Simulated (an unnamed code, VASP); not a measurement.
## AlRu in two plane-wave programs

Wanted: the spread between two codes on one cell, functional and k mesh. The cell is taken from a series of runs on this material, whose earlier steps may have relaxed, scaled, displaced or heated it; both programs get it as it stands.

Main program and level: unnamed code; plane waves, with VASP 6.6.1 beside it; PBEsol.

## 1. Starting point

The structure is trigonal, space group R-3m (No. 166). The conventional cell has a = 4.125 Å, b = 4.125 Å, c = 5.229 Å, α = 90.00°, β = 90.00°, γ = 120.00°. Nearest to Al lie 8 Ru at 2.54 to 2.61 Å. Nearest to Ru lie 8 Al at 2.54 to 2.61 Å. Farther neighbours are not listed.

## 2. VASP: zone-centre phonons, PBEsol

Second derivatives magnify differences that forces hide, and they need a tight electronic threshold.

Lines of VASP's logs that name or quote its potential files are left out.

Contents of INCAR:

```
SYSTEM = AlRu
PREC = Accurate
ENCUT = 500
EDIFF = 1E-08
NELM = 120
ISMEAR = 1
SIGMA = 0.2
LREAL = .FALSE.
ALGO = Normal
GGA = PS
NBANDS = 14
LASPH = .TRUE.
LORBIT = 11
LWAVE = .FALSE.
LCHARG = .FALSE.
ISIF = 2
IBRION = 8
GGA_COMPAT = .FALSE.
KPAR = 2
```

Contents of POSCAR:

```
AlRu
1.0
    2.9506426211      0.0341563023      0.0341563023
    0.0341563023      2.9506426211      0.0341563023
    0.0341563023      0.0341563023      2.9506426211
Al Ru
1 1
Direct
    0.0000000000      0.0000000000      0.0000000000
    0.5000000000      0.5000000000      0.5000000000
```

Contents of KPOINTS:

```
Automatic mesh
0
Gamma
16 16 16
0 0 0
```

The projector-augmented-wave data sets are Al and Ru_pv (PBE family, release 64).

Run with:

```bash
$ mpirun -np 2 vasp_std
```

Numbers of over 12 decimals in the logs are rounded to 6 here.

What it wrote:

```text
[banner, memory and clock lines left out]
running    2 mpi-ranks, on    1 nodes
 distrk:  each k-point on    1 cores,    2 groups
 distr:  one band on    1 cores,    1 groups

 POSCAR found type information on POSCAR AlRu
 POSCAR found :  2 types and       2 ions
|                                                                             |
|               ----> ADVICE to this user running VASP <----                  |
|                                                                             |
|     You enforced a specific xc type in the INCAR file but a different       |
|     [... a line on the potential file left out ...]
|     I HOPE YOU KNOW WHAT YOU ARE DOING!                                     |
|                                                                             |

 LDA part: xc-table for (Slater+PW92), standard interpolation
 POSCAR, INCAR and KPOINTS ok, starting setup
 FFT: planning ... GRIDC
 FFT: planning ... GRID_SOFT
 FFT: planning ... GRID
 WAVECAR not read
 entering main loop
       N       E                     dE             d eps       ncg     rms          rms(c)
DAV:   1     0.112037724629E+03    0.11204E+03   -0.92178E+03 12044   0.110E+03
DAV:   2    -0.144470719408E+02   -0.12648E+03   -0.12089E+03 12978   0.317E+02
DAV:   3    -0.162716070559E+02   -0.18245E+01   -0.18137E+01 14436   0.404E+01
DAV:   4    -0.162865358535E+02   -0.14929E-01   -0.14926E-01 14732   0.367E+00
DAV:   5    -0.162868111957E+02   -0.27534E-03   -0.27533E-03 15004   0.431E-01    0.144E+01
DAV:   6    -0.155761962240E+02    0.71061E+00   -0.29839E+00 12252   0.200E+01    0.250E+00
DAV:   7    -0.155051922846E+02    0.71004E-01   -0.22284E-01 12540   0.555E+00    0.230E+00
DAV:   8    -0.154866691737E+02    0.18523E-01   -0.19682E-02 15150   0.112E+00    0.221E-01
DAV:   9    -0.154864886436E+02    0.18053E-03   -0.69275E-04 14296   0.164E-01    0.146E-01
DAV:  10    -0.154864801542E+02    0.84894E-05   -0.32920E-05 14998   0.678E-02    0.175E-02
DAV:  11    -0.154864781211E+02    0.20331E-05   -0.50565E-06 14940   0.279E-02    0.871E-03
DAV:  12    -0.154864778872E+02    0.23394E-06   -0.16238E-07 14668   0.454E-03    0.152E-03
DAV:  13    -0.154864777903E+02    0.96877E-07   -0.58744E-09 11370   0.883E-04    0.469E-04
DAV:  14    -0.154864777675E+02    0.22797E-07   -0.71101E-10 10590   0.262E-04    0.426E-05
DAV:  15    -0.154864777683E+02   -0.82923E-09   -0.12800E-10  9960   0.100E-04
   1 F= -.15486478E+02 E0= -.15486112E+02  d E =-.109712E-02
 Linear response reoptimize wavefunctions to high precision
DAV:   1    -0.154864777683E+02    0.73896E-10   -0.36778E-11 10656   0.528E-05
 Linear response DOF=           2
 Linear response progress:
  Degree of freedom:   1/  2
       N       E                     dE             d eps       ncg     rms          rms(c)
RMM:   1    -0.665296536375E-02   -0.66530E-02    0.49201E-03 57287   0.116E+00
RMM:   2    -0.621906302557E-02    0.43390E-03   -0.44920E-04 46500   0.156E-01    0.625E-02
RMM:   3    -0.616695962689E-02    0.52103E-04   -0.17230E-04 45482   0.817E-02    0.298E-02
RMM:   4    -0.623996693262E-02   -0.73007E-04   -0.87229E-05 48864   0.547E-02    0.729E-03
RMM:   5    -0.624642688239E-02   -0.64599E-05   -0.27033E-06 47280   0.154E-02    0.190E-03
RMM:   6    -0.624986969731E-02   -0.34428E-05   -0.22434E-07 53503   0.408E-03    0.850E-04
RMM:   7    -0.624871355739E-02    0.11561E-05   -0.23867E-08 50239   0.115E-03    0.125E-04
RMM:   8    -0.624900409529E-02   -0.29054E-06   -0.41860E-09 53074   0.322E-04    0.811E-05
RMM:   9    -0.624909325405E-02   -0.89159E-07   -0.81934E-10 55934   0.978E-05    0.346E-05
RMM:  10    -0.624909836016E-02   -0.51061E-08   -0.17093E-09 56575   0.277E-05    0.329E-06
 first order change of Fermi-energy  -0.18647E-03
 force on displaced ion       1 direction 1 :  -9.079   0.808   0.808
 Linear response progress:
  Degree of freedom:   2/  2
       N       E                     dE             d eps       ncg     rms          rms(c)
RMM:   1    -0.540294046161E+00   -0.54029E+00    0.37231E+00 31663   0.644E+01
RMM:   2    -0.649853417732E+00   -0.10956E+00   -0.11770E-01 45440   0.308E+00    0.163E-01
RMM:   3    -0.649861293824E+00   -0.78761E-05   -0.20782E-03 54287   0.366E-01    0.923E-02
RMM:   4    -0.649223660504E+00    0.63763E-03   -0.23619E-04 54890   0.148E-01    0.226E-02
RMM:   5    -0.649139105092E+00    0.84555E-04   -0.18994E-05 58499   0.377E-02    0.997E-03
RMM:   6    -0.649078254618E+00    0.60850E-04   -0.21529E-06 60239   0.119E-02    0.121E-03
RMM:   7    -0.649076187235E+00    0.20674E-05   -0.51215E-07 59649   0.296E-03    0.424E-04
RMM:   8    -0.649077211187E+00   -0.10240E-05   -0.27618E-07 60812   0.131E-03    0.109E-04
RMM:   9    -0.649078156920E+00   -0.94573E-06   -0.23819E-07 66043   0.495E-04    0.630E-05
RMM:  10    -0.649079253422E+00   -0.10965E-05   -0.12157E-07 64416   0.269E-04    0.128E-05
RMM:  11    -0.649079102618E+00    0.15080E-06   -0.77507E-08 64369   0.164E-04    0.552E-06
RMM:  12    -0.649079069412E+00    0.33206E-07   -0.44210E-08 63354   0.111E-04    0.132E-06
RMM:  13    -0.649079067991E+00    0.14208E-08   -0.33394E-08 67317   0.798E-05    0.792E-07
 first order change of Fermi-energy  -0.41743E-03
 force on displaced ion       2 direction 1 :  -9.075   0.808   0.808
 Linear response finished
```

OUTCAR, selected parts (step 2):

```text
ion  position               nearest neighbor table
   1  0.000  0.000  0.000-   2 2.54   2 2.54   2 2.54   2 2.54   2 2.54   2 2.54   2 2.61   2 2.61

  LATTYP: Found a trigonal (rhomboedric) cell.
 ALAT       =     2.9510379841
 COS(alpha) =     0.0232795340

 Subroutine GETGRP returns: Found 12 space group operations
 (whereof 12 operations were pure point group operations)

The static configuration has the point symmetry D_3d.

 Found    417 irreducible k-points:

   k-points           NKPTS =    417   k-points in BZ     NKDIM =    417   number of bands    NBANDS=     14

   dimension x,y,z NGX =    24 NGY =   24 NGZ =   24
   dimension x,y,z NGXF=    48 NGYF=   48 NGZF=   48

   ENCUT  =  500.0 eV  36.75 Ry    6.06 a.u.   5.38  5.38  5.38*2*pi/ulx,y,z

   NELECT =      17.0000    total number of electrons

 k-points in reciprocal lattice and weights: Automatic mesh
   0.00000000  0.00000000  0.00000000       0.000
   0.06250000  0.00000000  0.00000000       0.001
   0.12500000  0.00000000  0.00000000       0.001
   0.18750000  0.00000000  0.00000000       0.001
   0.25000000  0.00000000  0.00000000       0.001
   0.31250000  0.00000000  0.00000000       0.001
   0.37500000  0.00000000  0.00000000       0.001
   0.43750000  0.00000000  0.00000000       0.001
   0.50000000  0.00000000  0.00000000       0.001
[...]
-0.43750000  0.50000000  0.43750000       0.001
   0.50000000  0.50000000  0.50000000       0.000

 average (electrostatic) potential at core
       1 -67.6043       2 -67.4286

  Total        1.0337529      1.0337529      1.0337529     -0.5075079     -0.5075079     -0.5075079
  in kB       64.4986713     64.4986713     64.4986713    -31.6648084    -31.6648084    -31.6648084
  external PRESSURE =      64.4986713 kB  Pullay stress =       0.0000000 kB

  energy-cutoff  :      500.00
  volume of cell :       25.68
      direct lattice vectors                 reciprocal lattice vectors
     2.950642621  0.034156302  0.034156302     0.338999037 -0.003879308 -0.003879308
     0.034156302  2.950642621  0.034156302    -0.003879308  0.338999037 -0.003879308
     0.034156302  0.034156302  2.950642621    -0.003879308 -0.003879308  0.338999037

 POSITION                                       TOTAL-FORCE (eV/Angst)
 -----------------------------------------------------------------------------------
      0.00000      0.00000      0.00000         0.000000      0.000000      0.000000
      1.50948      1.50948      1.50948        -0.000000     -0.000000      0.000000
 -----------------------------------------------------------------------------------
    total drift:                                0.000000     -0.000000     -0.000000

 Eigenvectors and eigenvalues of the dynamical matrix
 ----------------------------------------------------

   1 f  =   10.651887 THz    66.927781 2PiTHz  355.308712 cm-1    44.052646 meV
             X         Y         Z           dx          dy          dz
      0.000000  0.000000  0.000000    -0.226074   -0.483912    0.709986
      1.509478  1.509478  1.509478     0.116784    0.249976   -0.366759

   2 f  =   10.651887 THz    66.927781 2PiTHz  355.308712 cm-1    44.052646 meV
             X         Y         Z           dx          dy          dz
      0.000000  0.000000  0.000000     0.689298   -0.540435   -0.148863
      1.509478  1.509478  1.509478    -0.356072    0.279174    0.076899

   3 f  =    9.253947 THz    58.144263 2PiTHz  308.678441 cm-1    38.271232 meV
             X         Y         Z           dx          dy          dz
      0.000000  0.000000  0.000000    -0.512956   -0.512956   -0.512956
      1.509478  1.509478  1.509478     0.264970    0.264970    0.264970

   4 f/i=    0.000865 THz     0.005435 2PiTHz    0.028855 cm-1     0.003578 meV
             X         Y         Z           dx          dy          dz
      0.000000  0.000000  0.000000     0.364491   -0.257606   -0.106886
      1.509478  1.509478  1.509478     0.705595   -0.498683   -0.206913

   5 f/i=    0.000865 THz     0.005435 2PiTHz    0.028855 cm-1     0.003578 meV
             X         Y         Z           dx          dy          dz
      0.000000  0.000000  0.000000     0.087018    0.272149   -0.359168
      1.509478  1.509478  1.509478     0.168453    0.526837   -0.695290

   6 f/i=    0.000875 THz     0.005496 2PiTHz    0.029176 cm-1     0.003617 meV
             X         Y         Z           dx          dy          dz
      0.000000  0.000000  0.000000     0.264971    0.264970    0.264970
      1.509478  1.509478  1.509478     0.512957    0.512956    0.512956

 ELASTIC MODULI CONTR FROM IONIC RELAXATION (kBar)
 Direction    XX          YY          ZZ          XY          YZ          ZX
 --------------------------------------------------------------------------------
 XX           0.0000      0.0000      0.0000      0.0000      0.0000      0.0000
 YY           0.0000      0.0000      0.0000      0.0000      0.0000      0.0000
 ZZ           0.0000      0.0000      0.0000      0.0000      0.0000      0.0000
 XY           0.0000      0.0000      0.0000      0.0000      0.0000      0.0000
 YZ           0.0000      0.0000      0.0000      0.0000      0.0000      0.0000
 ZX           0.0000      0.0000      0.0000      0.0000      0.0000      0.0000
 --------------------------------------------------------------------------------
```

This run has no spin polarisation. Its electron count is odd, so without a moment it is a metal by construction. The PAW data sets were made with PBE, which is usual practice but a small mismatch for other functionals.

## 3. The unnamed code: zone-centre phonons, PBEsol

The unnamed code runs on its PAW soft_1 files.

The same cell, functional, mesh and smearing now go to the unnamed code, which takes its cutoff from its data sets.

Contents of input.yaml:

```yaml
crystal:
  lattice:
    - [2.9506426211, 0.0341563023, 0.0341563023]
    - [0.0341563023, 2.9506426211, 0.0341563023]
    - [0.0341563023, 0.0341563023, 2.9506426211]
  atoms:
    - { symbol: Al, position: [0.0, 0.0, 0.0] }
    - { symbol: Ru, position: [0.5, 0.5, 0.5] }
kpoints:
  mp_grid: { grid: [16, 16, 16] }
hamiltonian:
  xc: pbesol
  pseudopotentials: { kind: paw, paw: { folder: soft_1 }, xc_functional: pbe }
scf:
  occupations: { method: methfessel_paxton, width: 0.2 }
output:
  eigenvalues: true
phonons:
  method: dfpt
```

Run with:

```bash
$ dft run input.yaml --threads 4 --pin off --max-ram 10240MiB --backend cpu --events-out ev --progress --plain --runs-dir out
```

What it wrote:

```text
Engine: dft, aarch64-unknown-linux-gnu
Pseudopotentials: kind: paw
Pseudopotential: Al, paw, valence charge 3, recommended cutoff 420 eV (normal), soft_1/Al.paw
Pseudopotential: Ru, paw, valence charge 16, recommended cutoff 420 eV (normal), soft_1/Ru.paw
Functional definition: PBEsol
  exchange = pbesol_x
  correlation = pbesol_c
Crystal: 2 atoms, lattice volume = 25.679 Å³
Basis set: ecut = 420 eV, 479 PW (Γ), exchange–correlation on 40×40×40 points (8 copies of the dense FFT grid, shifted against one another)
Bands: 14, of which v1, the nominal top of the filled ones, is band 10 counted from 1 (9 counted from 0)
Symmetry: 12 space group operations
k-points: 1098 of 4096 (irreducible under 2 space group operations, time reversal used)
Non-local potential: Al, projectors of the file, l = 0: 2, l = 1: 2, l = 2: 1
Non-local potential: Ru, projectors of the file, l = 0: 3, l = 1: 2, l = 2: 2, l = 3: 1
PAW form: soft (Blöchl's): semilocal exchange-correlation on the pseudo side does not see the compensation charge
PAW frozen core: Al, regenerated for the run's functional, and the local potential with it (the file was generated under x = pbe(κ = 0.804, μ = 0.219515), c = pbe(β = 0.066725))
PAW frozen core: Ru, regenerated for the run's functional, and the local potential with it (the file was generated under x = pbe(κ = 0.804, μ = 0.219515), c = pbe(β = 0.066725))
PAW one-centre angular grid: Al, 110 points (default); XC on 64 Gauss nodes
PAW one-centre angular grid: Ru, 590 points (default); XC on 64 Gauss nodes
Initial density: superposition of atomic densities (chi_scale 0.1, normalization cell, long waves kept (reshape's long-wave potential 0.00 eV rms))
Initial wavefunctions: pseudopotential atomic-orbital guess
Functional: x = pbesol(κ = 0.804, μ = 0.123457), c = pbesol(β = 0.046)
SCF iter   1: F=—  HF=-6343.346756 eV  |F-HF|=—  |Δ(HF+E_count)|=         —  Δρ=1.18e-1  dr2=4.15e0  ethr=3.10e-3  ⟨swp⟩=4.9  Hψ=74633  notcnv=0
preconditioner: auto → none  [metal: Δε(μ)=0.009 eV  Ē_g=9.106 eV  σ=0.200 eV  W_gap=0.04  n_scr=6 (ndim 8)  ℏωp=24.3 eV  f_vac=0.000  D(μ)=1.37/eV (n_scr^D=18)  sad-step TF]
SCF iter   2: F=—  HF=-6342.684978 eV  |F-HF|=—  |Δ(HF+E_count)|=   6.62e-1  S|Δr|=    0.00e0  Δρ=7.00e-2  dr2=1.53e0  ethr=3.10e-3  ⟨swp⟩=2.9  Hψ=35144  notcnv=0  defer=69
SCF iter   3: F=—  HF=-6342.319501 eV  |F-HF|=—  |Δ(HF+E_count)|=   3.65e-1  S|Δr|=    0.00e0  Δρ=3.91e-3  dr2=3.72e-3  ethr=3.10e-3  ⟨swp⟩=2.1  Hψ=25851  notcnv=0  defer=69
SCF iter   4: F=—  HF=-6342.319117 eV  |F-HF|=—  |Δ(HF+E_count)|=   3.84e-4  S|Δr|=    0.00e0  Δρ=4.45e-4  dr2=1.09e-5  ethr=1.96e-5  ⟨swp⟩=1.4  Hψ=25822  notcnv=0  defer=69
SCF iter   5: F=—  HF=-6342.319128 eV  |F-HF|=—  |Δ(HF+E_count)|=   1.08e-5  S|Δr|=    0.00e0  Δρ=1.28e-4  dr2=2.64e-6  ethr=5.74e-8  ⟨swp⟩=2.0  Hψ=25767  notcnv=0  defer=69
SCF iter   6: F=—  HF=-6342.319127 eV  |F-HF|=—  |Δ(HF+E_count)|=   1.02e-6  S|Δr|=    0.00e0  Δρ=1.94e-5  dr2=3.41e-8  ethr=1.39e-8  ⟨swp⟩=2.9  Hψ=26032  notcnv=0  defer=69
SCF iter   7: F=—  HF=-6342.319124 eV  |F-HF|=—  |Δ(HF+E_count)|=   2.89e-6  S|Δr|=    0.00e0  Δρ=3.75e-6  dr2=2.89e-9  ethr=1.79e-10  ⟨swp⟩=2.6  Hψ=26254  notcnv=0  defer=69
SCF iter   8: F=-6342.319124 eV  HF=-6342.319124 eV  |F-HF|=1.82e-12  |Δ(HF+E_count)|=  8.93e-10  S|Δr|=    0.00e0  Δρ=2.26e-7  dr2=5.05e-12  ethr=1.00e-12  ⟨swp⟩=4.6  Hψ=76349  notcnv=0
SCF 1 converged in 8 iterations: F = -6342.319124 eV  dr2 = 5.05e-12
  greatest PAW one-centre occupation: 1.000 electrons in one spin orbital (limit 2), on the Ru atom at site 1 (counted from 0), in its partial waves of l = 0
DFPT response loops at Γ: preconditioner auto → Kerker (q_TF=auto, 2.595 Å⁻¹) (partly filled bands, converged f_vac=0.000); β = 1.00, the filter's whole step (`scf.mixing.beta` (0.50) is not read by the response loops under this deck's `scf.mixing.preconditioner`; to damp them name `kerker` or `kerker_dos`, under which they read `scf.mixing.beta`, and type it under 1.00, their step now; both keys bind the ground state too); Broyden in place of MSR1
SCF converged after 8 iterations
Stability not checked: this state was not tested for a lower state beside it, because cold or Methfessel-Paxton smearing, or corrected tetrahedra, fill the levels in a way that the test cannot read (fill_not_monotonic; see scf.lower_state_search)
Free energy (F): -6342.319124 eV
Harris-Foulkes:  -6342.319124 eV  (|F-HF|=1.82e-12)
Internal energy: -6342.318031 eV  (E = F + TS)
E sigma→0 (E₀):  -6342.318850 eV
Entropy (-TS):   -0.001093 eV (-0.546 meV/atom)
Fermi energy:    16.717114 eV
--- Per-component energies (eV) ---
  E_band       = -109.751653
  E_kinetic    = 490.302966
  E_local      = -1772.600585  (includes V_loc(G=0)·N_el)
  E_nonlocal   = 427.782803
  E_hartree    = 642.616626
  E_xc         = -209.112794
  E_vxc        = -247.250844  (∫ρ·V_xc dr)
  E_paw        = -3898.822192  (= ΣΔE_a)
  E_vpaw       = -293.219921  (= ΣTr[D̂ρ^β])
  E_aug_tail   = 0.000648  (compensation charges beyond the density's cutoff)
  E_ewald      = -2022.757939
  E_core_change = 0.272436  (= ΣΔE_core)
  E_smearing   = -0.001093  (= −TS)
  E_closure    = -0.000000  (closes the sum)
  Σ components = -6342.319124   (vs F -6342.319124, Δ=0.00e0)
--- Band table (eV; the first three rows and the last of 1098) ---
  k-point 0: bands = [... 6 lower, 12.8817, 16.8417, 16.8417, 17.0092, 22.9676, 22.9676, 23.0123, 27.9241]
  k-point 1: bands = [... 6 lower, 12.9121, 16.7385, 16.7979, 16.9636, 22.6003, 23.1303, 23.1528, 27.7327]
  k-point 2: bands = [... 6 lower, 12.9905, 16.4669, 16.5756, 16.9525, 21.7401, 23.5770, 23.5799, 27.2235]
  k-point 1097: bands = [... 6 lower, 11.8768, 18.4316, 18.4316, 19.4638, 20.6321, 21.1025, 21.1025, 25.3308]
--- Phonons (Γ-DFPT): 2 representative perturbations + reference, on 1098 of 4096 k-points (Σ response iterations 6) ---
  k mesh reduced under 2 symmetry operations, with k and −k counted as one. Each operation leaves every solved perturbation unchanged. A smaller set is not used because it would not reduce the number of displacements times k-points to solve
  ASR residual: 7.852e-5 → 0.000e0 eV/Å²; symmetrization residual: 3.950e-7 eV/Å²
  ASR residual per site (eV/Å²): 1.99e-5 7.85e-5
  Γ frequencies (cm⁻¹): 0.00 0.00 0.00 307.18 353.47 353.47
  non-analytic LO–TO correction: not included (Born effective charges unavailable; polar crystals: no LO–TO splitting at Γ)
```

Wall time 23 s (4 threads of Arm Neoverse V1, shared host); peak memory 1.3 GiB.

The column dr2 measures how far the density is from self-consistency, as an energy; F and HF (Harris–Foulkes) agree once it is small.

## 4. Side by side

Known differences besides the potentials themselves: the data sets hold 19 valence electrons in the unnamed code (on its PAW soft_1 files) and 17 in VASP; the cutoff is 420 eV in the unnamed code and 500 eV in VASP; the unnamed code makes its cores anew for this functional, VASP keeps those of its PBE data sets. Total energies have different zeros and are not compared.

Compared:

```
                  quantity  unnamed  VASP  difference
     optical mode 1 (cm⁻¹)   307.2  308.7     -0.49 %
optical mode 2 to 3 (cm⁻¹)   353.5  355.3     -0.52 %
```

Modes are paired by rising frequency, not by their patterns, so a pair may set unlike modes beside each other; they are those without the splitting of longitudinal modes.

## 5. Outcome

```
r.m.s. difference of the optical zone-centre modes, each program's sorted by frequency (zone-centre phonons, PBEsol) : 1.7 cm⁻¹
difference in optical mode 2 to 3 (zone-centre phonons, PBEsol)                                                      : -0.5 %
```

In words: The r.m.s. difference of the optical zone-centre modes, each program's sorted by frequency is 1.7 cm⁻¹ (zone-centre phonons, PBEsol). The data sets hold unlike numbers of valence electrons (19 in the unnamed code and 17 in VASP), so part of the differences may come from the potentials. Among the rows given in per cent, the largest difference of the zone-centre phonons, PBEsol pair is in optical mode 2 to 3, -0.5 %. How closely two codes agree says nothing of how well the functional describes the real material.

[Lines on the potential files, build, host, timing and source positions are cut from VASP's logs without a mark.]

[Logs are printed without paths, hosts, clocks, repeated set-up lines and the standing remarks that a program may print on its own settings, such as how far it seeks lower states.]

[Hosts, paths, dates, database ids (printed as entryN), source tags and the programs' standing remarks are cut or masked in the printed files.]

[VASP runs that did not converge can be left out without a line of their own.]
